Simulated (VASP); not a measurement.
# EuZn (Pm-3m) in VASP: single point with LDA

Aim: the single point of EuZn with LDA.

Everything below comes from runs of VASP 6.6.1. Logs are shortened: lines on timing, memory, paths and dates and some standing lists are left out, and cuts for length are marked.

**1. The cell of the first run**

Symmetry: Pm-3m, No. 221, cubic system. Conventional cell: a = 3.808 Å, b = 3.808 Å, c = 3.808 Å, α = 90.00°, β = 90.00°, γ = 90.00°. Eu (site symmetry m-3m) has 8 Zn at 3.30 Å and 6 Eu at 3.81 Å within 4.3 Å. Within 4.3 Å of Zn (site symmetry m-3m) lie 8 Eu at 3.30 Å and 6 Zn at 3.81 Å.

**2. Single point, LDA, collinear spin, ferromagnetic start**

File INCAR:

```
SYSTEM = EuZn
  PREC = Accurate
  ENCUT = 520
  EDIFF = 1E-6
  ISMEAR = -1
  SIGMA = 0.08
  LREAL = .FALSE.
  LASPH = .TRUE.
  NELM = 150
  ALGO = Normal
  ISIF = 2
  LWAVE = .FALSE.
  LCHARG = .FALSE.
  ISPIN = 2
  MAGMOM = 7 0
  LORBIT = 11
  LMAXMIX = 6
  GGA = CA
  NBANDS = 26
```

File KPOINTS:

```
Automatic mesh
0
G
  8 8 8
  0 0 0
```

File POSCAR:

```
EuZn
1.0
    3.8080000000      0.0000000000      0.0000000000
    0.0000000000      3.8080000000      0.0000000000
    0.0000000000      0.0000000000      3.8080000000
Eu Zn
1 1
Direct
    0.0000000000      0.0000000000      0.0000000000
    0.5000000000      0.5000000000      0.5000000000
```

Potentials or basis: VASP PAW PBE potentials, release 64 (Eu, Zn).

On the command line:

```console
$ cat potpaw_PBE.64/Eu/POTCAR potpaw_PBE.64/Zn/POTCAR > POTCAR
$ mpirun -np 1 vasp_std > vasp.out
```

OUTCAR:

```text
SYSTEM = EuZn
   PREC = Accurate
   ENCUT = 520
   EDIFF = 1E-6
   ISMEAR = -1
   LREAL = .FALSE.
   LASPH = .TRUE.
   NELM = 150
   ISIF = 2
   ISPIN = 2
   LORBIT = 11
   GGA = CA

 ion  position               nearest neighbor table
   1  0.000  0.000  0.000-   2 3.30   2 3.30   2 3.30   2 3.30   2 3.30   2 3.30   2 3.30   2 3.30

   2  0.500  0.500  0.500-   1 3.30   1 3.30   1 3.30   1 3.30   1 3.30   1 3.30   1 3.30   1 3.30

  LATTYP: Found a simple cubic cell.
 ALAT       =     3.8080000000

  Lattice vectors:

 A1 = (   3.8080000000,   0.0000000000,   0.0000000000)
 A2 = (   0.0000000000,   3.8080000000,   0.0000000000)
 A3 = (   0.0000000000,   0.0000000000,   3.8080000000)

Analysis of symmetry for initial positions (statically):
=====================================================================
 Subroutine PRICEL returns:
 Original cell was already a primitive cell.

 Routine SETGRP: Setting up the symmetry group for a
 simple cubic supercell.

 Subroutine GETGRP returns: Found 48 space group operations
 (whereof 48 operations were pure point group operations)
 out of a pool of 48 trial point group operations.

The static configuration has the point symmetry O_h .

Analysis of symmetry for dynamics (positions and initial velocities):
=====================================================================
 Subroutine PRICEL returns:
 Original cell was already a primitive cell.

 Routine SETGRP: Setting up the symmetry group for a
 simple cubic supercell.

 Subroutine GETGRP returns: Found 48 space group operations
 (whereof 48 operations were pure point group operations)
 out of a pool of 48 trial point group operations.

The dynamic configuration has the point symmetry O_h .

Analysis of structural, dynamic, and magnetic symmetry:
=====================================================================
 Subroutine PRICEL returns:
 Original cell was already a primitive cell.

 Routine SETGRP: Setting up the symmetry group for a
 simple cubic supercell.

 Subroutine GETGRP returns: Found 48 space group operations
 (whereof 48 operations were pure point group operations)
 out of a pool of 48 trial point group operations.

The overall configuration has the point symmetry O_h .

 Subroutine INISYM returns: Found 48 space group operations
 (whereof 48 operations are pure point group operations),
 and found     1 'primitive' translations

----------------------------------------------------------------------------------------

                                     Primitive cell

  volume of cell :      55.2193

  direct lattice vectors                    reciprocal lattice vectors
     3.808000000  0.000000000  0.000000000     0.262605042  0.000000000  0.000000000
     0.000000000  3.808000000  0.000000000     0.000000000  0.262605042  0.000000000
     0.000000000  0.000000000  3.808000000     0.000000000  0.000000000  0.262605042

  length of vectors
     3.808000000  3.808000000  3.808000000     0.262605042  0.262605042  0.262605042

  position of ions in fractional coordinates (direct lattice)
     0.000000000  0.000000000  0.000000000
     0.500000000  0.500000000  0.500000000

  ion indices of the primitive-cell ions
   primitive index   ion index
                 1           1
                 2           2

----------------------------------------------------------------------------------------

 KPOINTS: Automatic mesh

Automatic generation of k-mesh.
 Grid dimensions read from file:
 generate k-points for:    8    8    8

 Generating k-lattice:

  Cartesian coordinates                     Fractional coordinates (reciprocal lattice)
     0.032825630  0.000000000  0.000000000     0.125000000  0.000000000  0.000000000
     0.000000000  0.032825630  0.000000000     0.000000000  0.125000000  0.000000000
     0.000000000  0.000000000  0.032825630     0.000000000  0.000000000  0.125000000

  Length of vectors
     0.032825630  0.032825630  0.032825630

  Shift w.r.t. Gamma in fractional coordinates (k-lattice)
     0.000000000  0.000000000  0.000000000

 Subroutine IBZKPT returns following result:
 ===========================================

 Found     35 irreducible k-points:

 Following reciprocal coordinates:
            Coordinates               Weight
  0.000000  0.000000  0.000000      1.000000
  0.125000  0.000000  0.000000      6.000000
  0.250000  0.000000  0.000000      6.000000
  0.375000  0.000000  0.000000      6.000000
  0.500000  0.000000  0.000000      3.000000
  0.125000  0.125000  0.000000     12.000000
[... 16 lines left out ...]
  0.375000  0.375000  0.125000     24.000000
  0.500000  0.375000  0.125000     24.000000
 [... further k-points ...]
   k-points           NKPTS =     35   k-points in BZ     NKDIM =     35   number of bands    NBANDS=     26
   number of dos      NEDOS =    301   number of ions     NIONS =      2
   total plane-waves  NPLWV =  21952
   dimension x,y,z NGX =    28 NGY =   28 NGZ =   28
   dimension x,y,z NGXF=    56 NGYF=   56 NGZF=   56
   ions per type =               1   1
   NGX,Y,Z   is equivalent  to a cutoff of  12.22, 12.22, 12.22 a.u.
   NGXF,Y,Z  is equivalent  to a cutoff of  24.45, 24.45, 24.45 a.u.
 SYSTEM =  EuZn
   PREC   = accura    normal or accurate (medium, high low for compatibility)
   ISTART =      0    job   : 0-new  1-cont  2-samecut
   ICHARG =      2    charge: 1-file 2-atom 10-const
   ISPIN  =      2    spin polarized calculation?
   LNONCOLLINEAR =      F non collinear calculations
   LSORBIT =      F    spin-orbit coupling
   LASPH  =      T    aspherical Exc in radial PAW
   ENCUT  =  520.0 eV  38.22 Ry    6.18 a.u.   7.08  7.08  7.08*2*pi/ulx,y,z
   NELM   =    150;   NELMIN=  2; NELMDL= -5     # of ELM steps
   EDIFF  = 0.1E-05   stopping-criterion for ELM
   LREAL  =      F    real-space projection
   EDIFFG = 0.1E-04   stopping-criterion for IOM
   NSW    =      0    number of steps for IOM
   IBRION =     -1    ionic relax: 0-MD 1-quasi-New 2-CG
   NFREE  =      0    steps in history (QN), initial steepest desc. (CG)
   ISIF   =      2    stress and relaxation
   ISYM   =      2    0-nonsym 1-usesym 2-fastsym
   POTIM  = 0.5000    time-step for ionic-motion
   TEBEG  =    0.0;   TEEND  =   0.0 temperature during run
   PSTRESS=    0.0 pullay stress
   NELECT =      29.0000    total number of electrons
   NUPDOWN=      -1.0000    fix difference up-down
   EMIN   =  10.00;   EMAX   =-10.00  energy-range for DOS
   EFERMI =   0.00;   METHOD = LEGACY
   ISMEAR =    -1;   SIGMA  =   0.08  broadening in eV -4-tet -1-fermi 0-gaus
   EFERMI_NEDOS =   21; number of points for ismear=-14 and -15
   IALGO  =     38    algorithm
   IMIX   =      4    mixing-type and parameters
     AMIX     =   0.40;   BMIX     =  1.00
     AMIX_MAG =   1.60;   BMIX_MAG =  1.00
  volume/ion in A,a.u.               =      27.61       186.32
  Fermi-wavevector in a.u.,A,eV,Ry     =   1.320821  2.495989 23.736282  1.744568
  Thomas-Fermi vector in A             =   2.450619
   LORBIT       =     11    0 simple, 1 ext, 2 COOP (PROOUT), +10 PAW based schemes
   GGA     = CA    functional components
   LHFCALC =     F    Hartree Fock is set to
   AEXX    =    0.0000 exact exchange contribution
   IVDW    =     0    specifies the selected vdW correction
   LEPSILON=     F    determine dielectric tensor
   LRPA    =     F    only Hartree local field effects (RPA)
 spin polarized calculation
  energy-cutoff  :      520.00
  volume of cell :       55.22
 maximum number of plane-waves:      1503
   NGX = 15   NGY = 15   NGZ = 15

 number of electron      29.0000004 magnetization       7.0156350

 Free energy of the ion-electron system (eV)
  ---------------------------------------------------
  ext. energy  EPLUGINS =         0.00000000
  ---------------------------------------------------
  free energy    TOTEN  =       -13.72383456 eV

  energy without entropy =      -13.66582589  energy(sigma->0) =      -13.69483022

 E-fermi :   1.9115     XC(G=0): -10.0972

 val. band max:        1.8967306654   @ k =   0.2500   0.2500   0.1250
 cond. band min:       1.9235216865   @ k =   0.5000   0.2500   0.2500
 fundamental gap:      0.0267910211
 Fermi energy:         1.9115417735

 spin component 1

 k-point     1 :       0.0000    0.0000    0.0000
  band No.  band energies     occupation
      1     -39.2942      1.00000
      2     -18.0513      1.00000
      3     -18.0513      1.00000
      4     -18.0513      1.00000
      5      -5.1606      1.00000
      6      -5.1606      1.00000
[... 18 lines left out ...]
     25       6.4395      0.00000
     26       8.7640      0.00000

 k-point     2 :       0.1250    0.0000    0.0000
  band No.  band energies     occupation
      1     -39.2918      1.00000
      2     -18.1011      1.00000
      3     -18.0471      1.00000
      4     -18.0471      1.00000
      5      -5.1560      1.00000
      6      -5.1421      1.00000
[... 18 lines left out ...]
     25       7.5983      0.00000
     26       9.6638      0.00000

 k-point     3 :       0.2500    0.0000    0.0000
  band No.  band energies     occupation
      1     -39.2862      1.00000
      2     -18.2188      1.00000
      3     -18.0370      1.00000
      4     -18.0370      1.00000
      5      -5.1449      1.00000
      6      -5.0992      1.00000
[... 572 lines left out ...]
 k-point    23 :       0.3750    0.3750    0.1250
  band No.  band energies     occupation
      1     -39.2652      1.00000
      2     -18.2890      1.00000
      3     -18.2829      1.00000
      4     -18.0466      1.00000
      5      -5.1396      1.00000
      6      -5.0917      1.00000
[... 18 lines left out ...]
     25       8.8467      0.00000
     26      10.2386      0.00000

 k-point    24 :       0.5000    0.3750    0.1250
  band No.  band energies     occupation
      1     -39.2630      1.00000
      2     -18.3295      1.00000
      3     -18.2790      1.00000
      4     -18.0420      1.00000
      5      -5.1495      1.00000
      6      -5.0934      1.00000
[... 18 lines left out ...]
     25       8.9390      0.00000
     26       9.9449      0.00000

 [... further k-points ...]

 spin component 2

 k-point     1 :       0.0000    0.0000    0.0000
  band No.  band energies     occupation
      1     -36.5138      1.00000
      2     -15.9531      1.00000
      3     -15.9531      1.00000
      4     -15.9531      1.00000
      5      -5.1462      1.00000
      6      -5.1462      1.00000
[... 18 lines left out ...]
     25       7.4544      0.00000
     26       9.2235      0.00000

 k-point     2 :       0.1250    0.0000    0.0000
  band No.  band energies     occupation
      1     -36.5108      1.00000
      2     -16.0172      1.00000
      3     -15.9477      1.00000
      4     -15.9477      1.00000
      5      -5.1420      1.00000
      6      -5.1278      1.00000
[... 18 lines left out ...]
     25       8.4475      0.00000
     26      10.1239      0.00000

 k-point     3 :       0.2500    0.0000    0.0000
  band No.  band energies     occupation
      1     -36.5036      1.00000
      2     -16.1677      1.00000
      3     -15.9347      1.00000
      4     -15.9347      1.00000
      5      -5.1319      1.00000
      6      -5.0846      1.00000
[... 572 lines left out ...]
 k-point    23 :       0.3750    0.3750    0.1250
  band No.  band energies     occupation
      1     -36.4767      1.00000
      2     -16.2517      1.00000
      3     -16.2422      1.00000
      4     -15.9455      1.00000
      5      -5.1242      1.00000
      6      -5.0808      1.00000
[... 18 lines left out ...]
     25       9.6698      0.00000
     26      10.9868      0.00000

 k-point    24 :       0.5000    0.3750    0.1250
  band No.  band energies     occupation
      1     -36.4739      1.00000
      2     -16.3010      1.00000
      3     -16.2373      1.00000
      4     -15.9394      1.00000
      5      -5.1332      1.00000
      6      -5.0818      1.00000
[... 18 lines left out ...]
     25       9.8872      0.00000
     26      10.6138      0.00000

 [... further k-points ...]

------------------------ aborting loop because EDIFF is reached ----------------------------------------

  FORCE on cell =-STRESS in cart. coord.  units (eV):
  Direction    XX          YY          ZZ          XY          YZ          ZX
  --------------------------------------------------------------------------------------
  -------------------------------------------------------------------------------------
  Total       -2.0158717     -2.0158717     -2.0158717      0.0000000     -0.0000000      0.0000000
  in kB      -58.4901393    -58.4901393    -58.4901393      0.0000000     -0.0000000      0.0000000
  external PRESSURE =     -58.4901393 kB  Pullay stress =       0.0000000 kB

 VOLUME and BASIS-vectors are now :
 -----------------------------------------------------------------------------
  energy-cutoff  :      520.00
  volume of cell :       55.22
      direct lattice vectors                 reciprocal lattice vectors
     3.808000000  0.000000000  0.000000000     0.262605042  0.000000000  0.000000000
     0.000000000  3.808000000  0.000000000     0.000000000  0.262605042  0.000000000
     0.000000000  0.000000000  3.808000000     0.000000000  0.000000000  0.262605042

 POSITION                                       TOTAL-FORCE (eV/Angst)
 -----------------------------------------------------------------------------------
      0.00000      0.00000      0.00000         0.000000      0.000000      0.000000
      1.90400      1.90400      1.90400         0.000000      0.000000      0.000000
 -----------------------------------------------------------------------------------
    total drift:                                0.000000      0.000000      0.000000

  FREE ENERGIE OF THE ION-ELECTRON SYSTEM (eV)
  ---------------------------------------------------
  free  energy   TOTEN  =       -13.7238345619 eV

  energy  without entropy=      -13.6658258871  energy(sigma->0) =      -13.69483022

 total charge

# of ion       s       p       d       f       tot
--------------------------------------------------
    1        2.060   5.664   0.336   6.596  14.656
    2        0.713   0.308   9.702   0.000  10.723
--------------------------------------------------
tot          2.773   5.973  10.038   6.596  25.379

 magnetization (x)

# of ion       s       p       d       f       tot
--------------------------------------------------
    1       -0.001  -0.080   0.080   6.581   6.580
    2       -0.012   0.024   0.003   0.000   0.014
--------------------------------------------------
tot         -0.014  -0.056   0.083   6.581   6.594
```

Run time: 60 s. Hardware: 1 thread of Intel Xeon Platinum 8559C (Emerald Rapids), shared host; peak memory 0.22 GiB.

Results:

- Free energy: -13.7238 eV
- Pressure: -5.8 GPa
- Band gap on the k mesh: zero (filled and empty bands overlap)
- Net moment: 7.02 μB per cell
- Site moments: Eu +6.58; Zn +0.01 μB
- Valence electrons inside the program's atomic spheres: Eu 14.66; Zn 10.72

Caveat: the cell stands under tension; the PAW data sets were made with another functional, which shifts forces and pressure a little; spin-orbit coupling is left out, which moves the levels of the heavy elements; semilocal functionals describe open f shells poorly, which spoils levels, moments and volumes.

The gap in the log of VASP goes by the Fermi energy; the results here count the filled bands.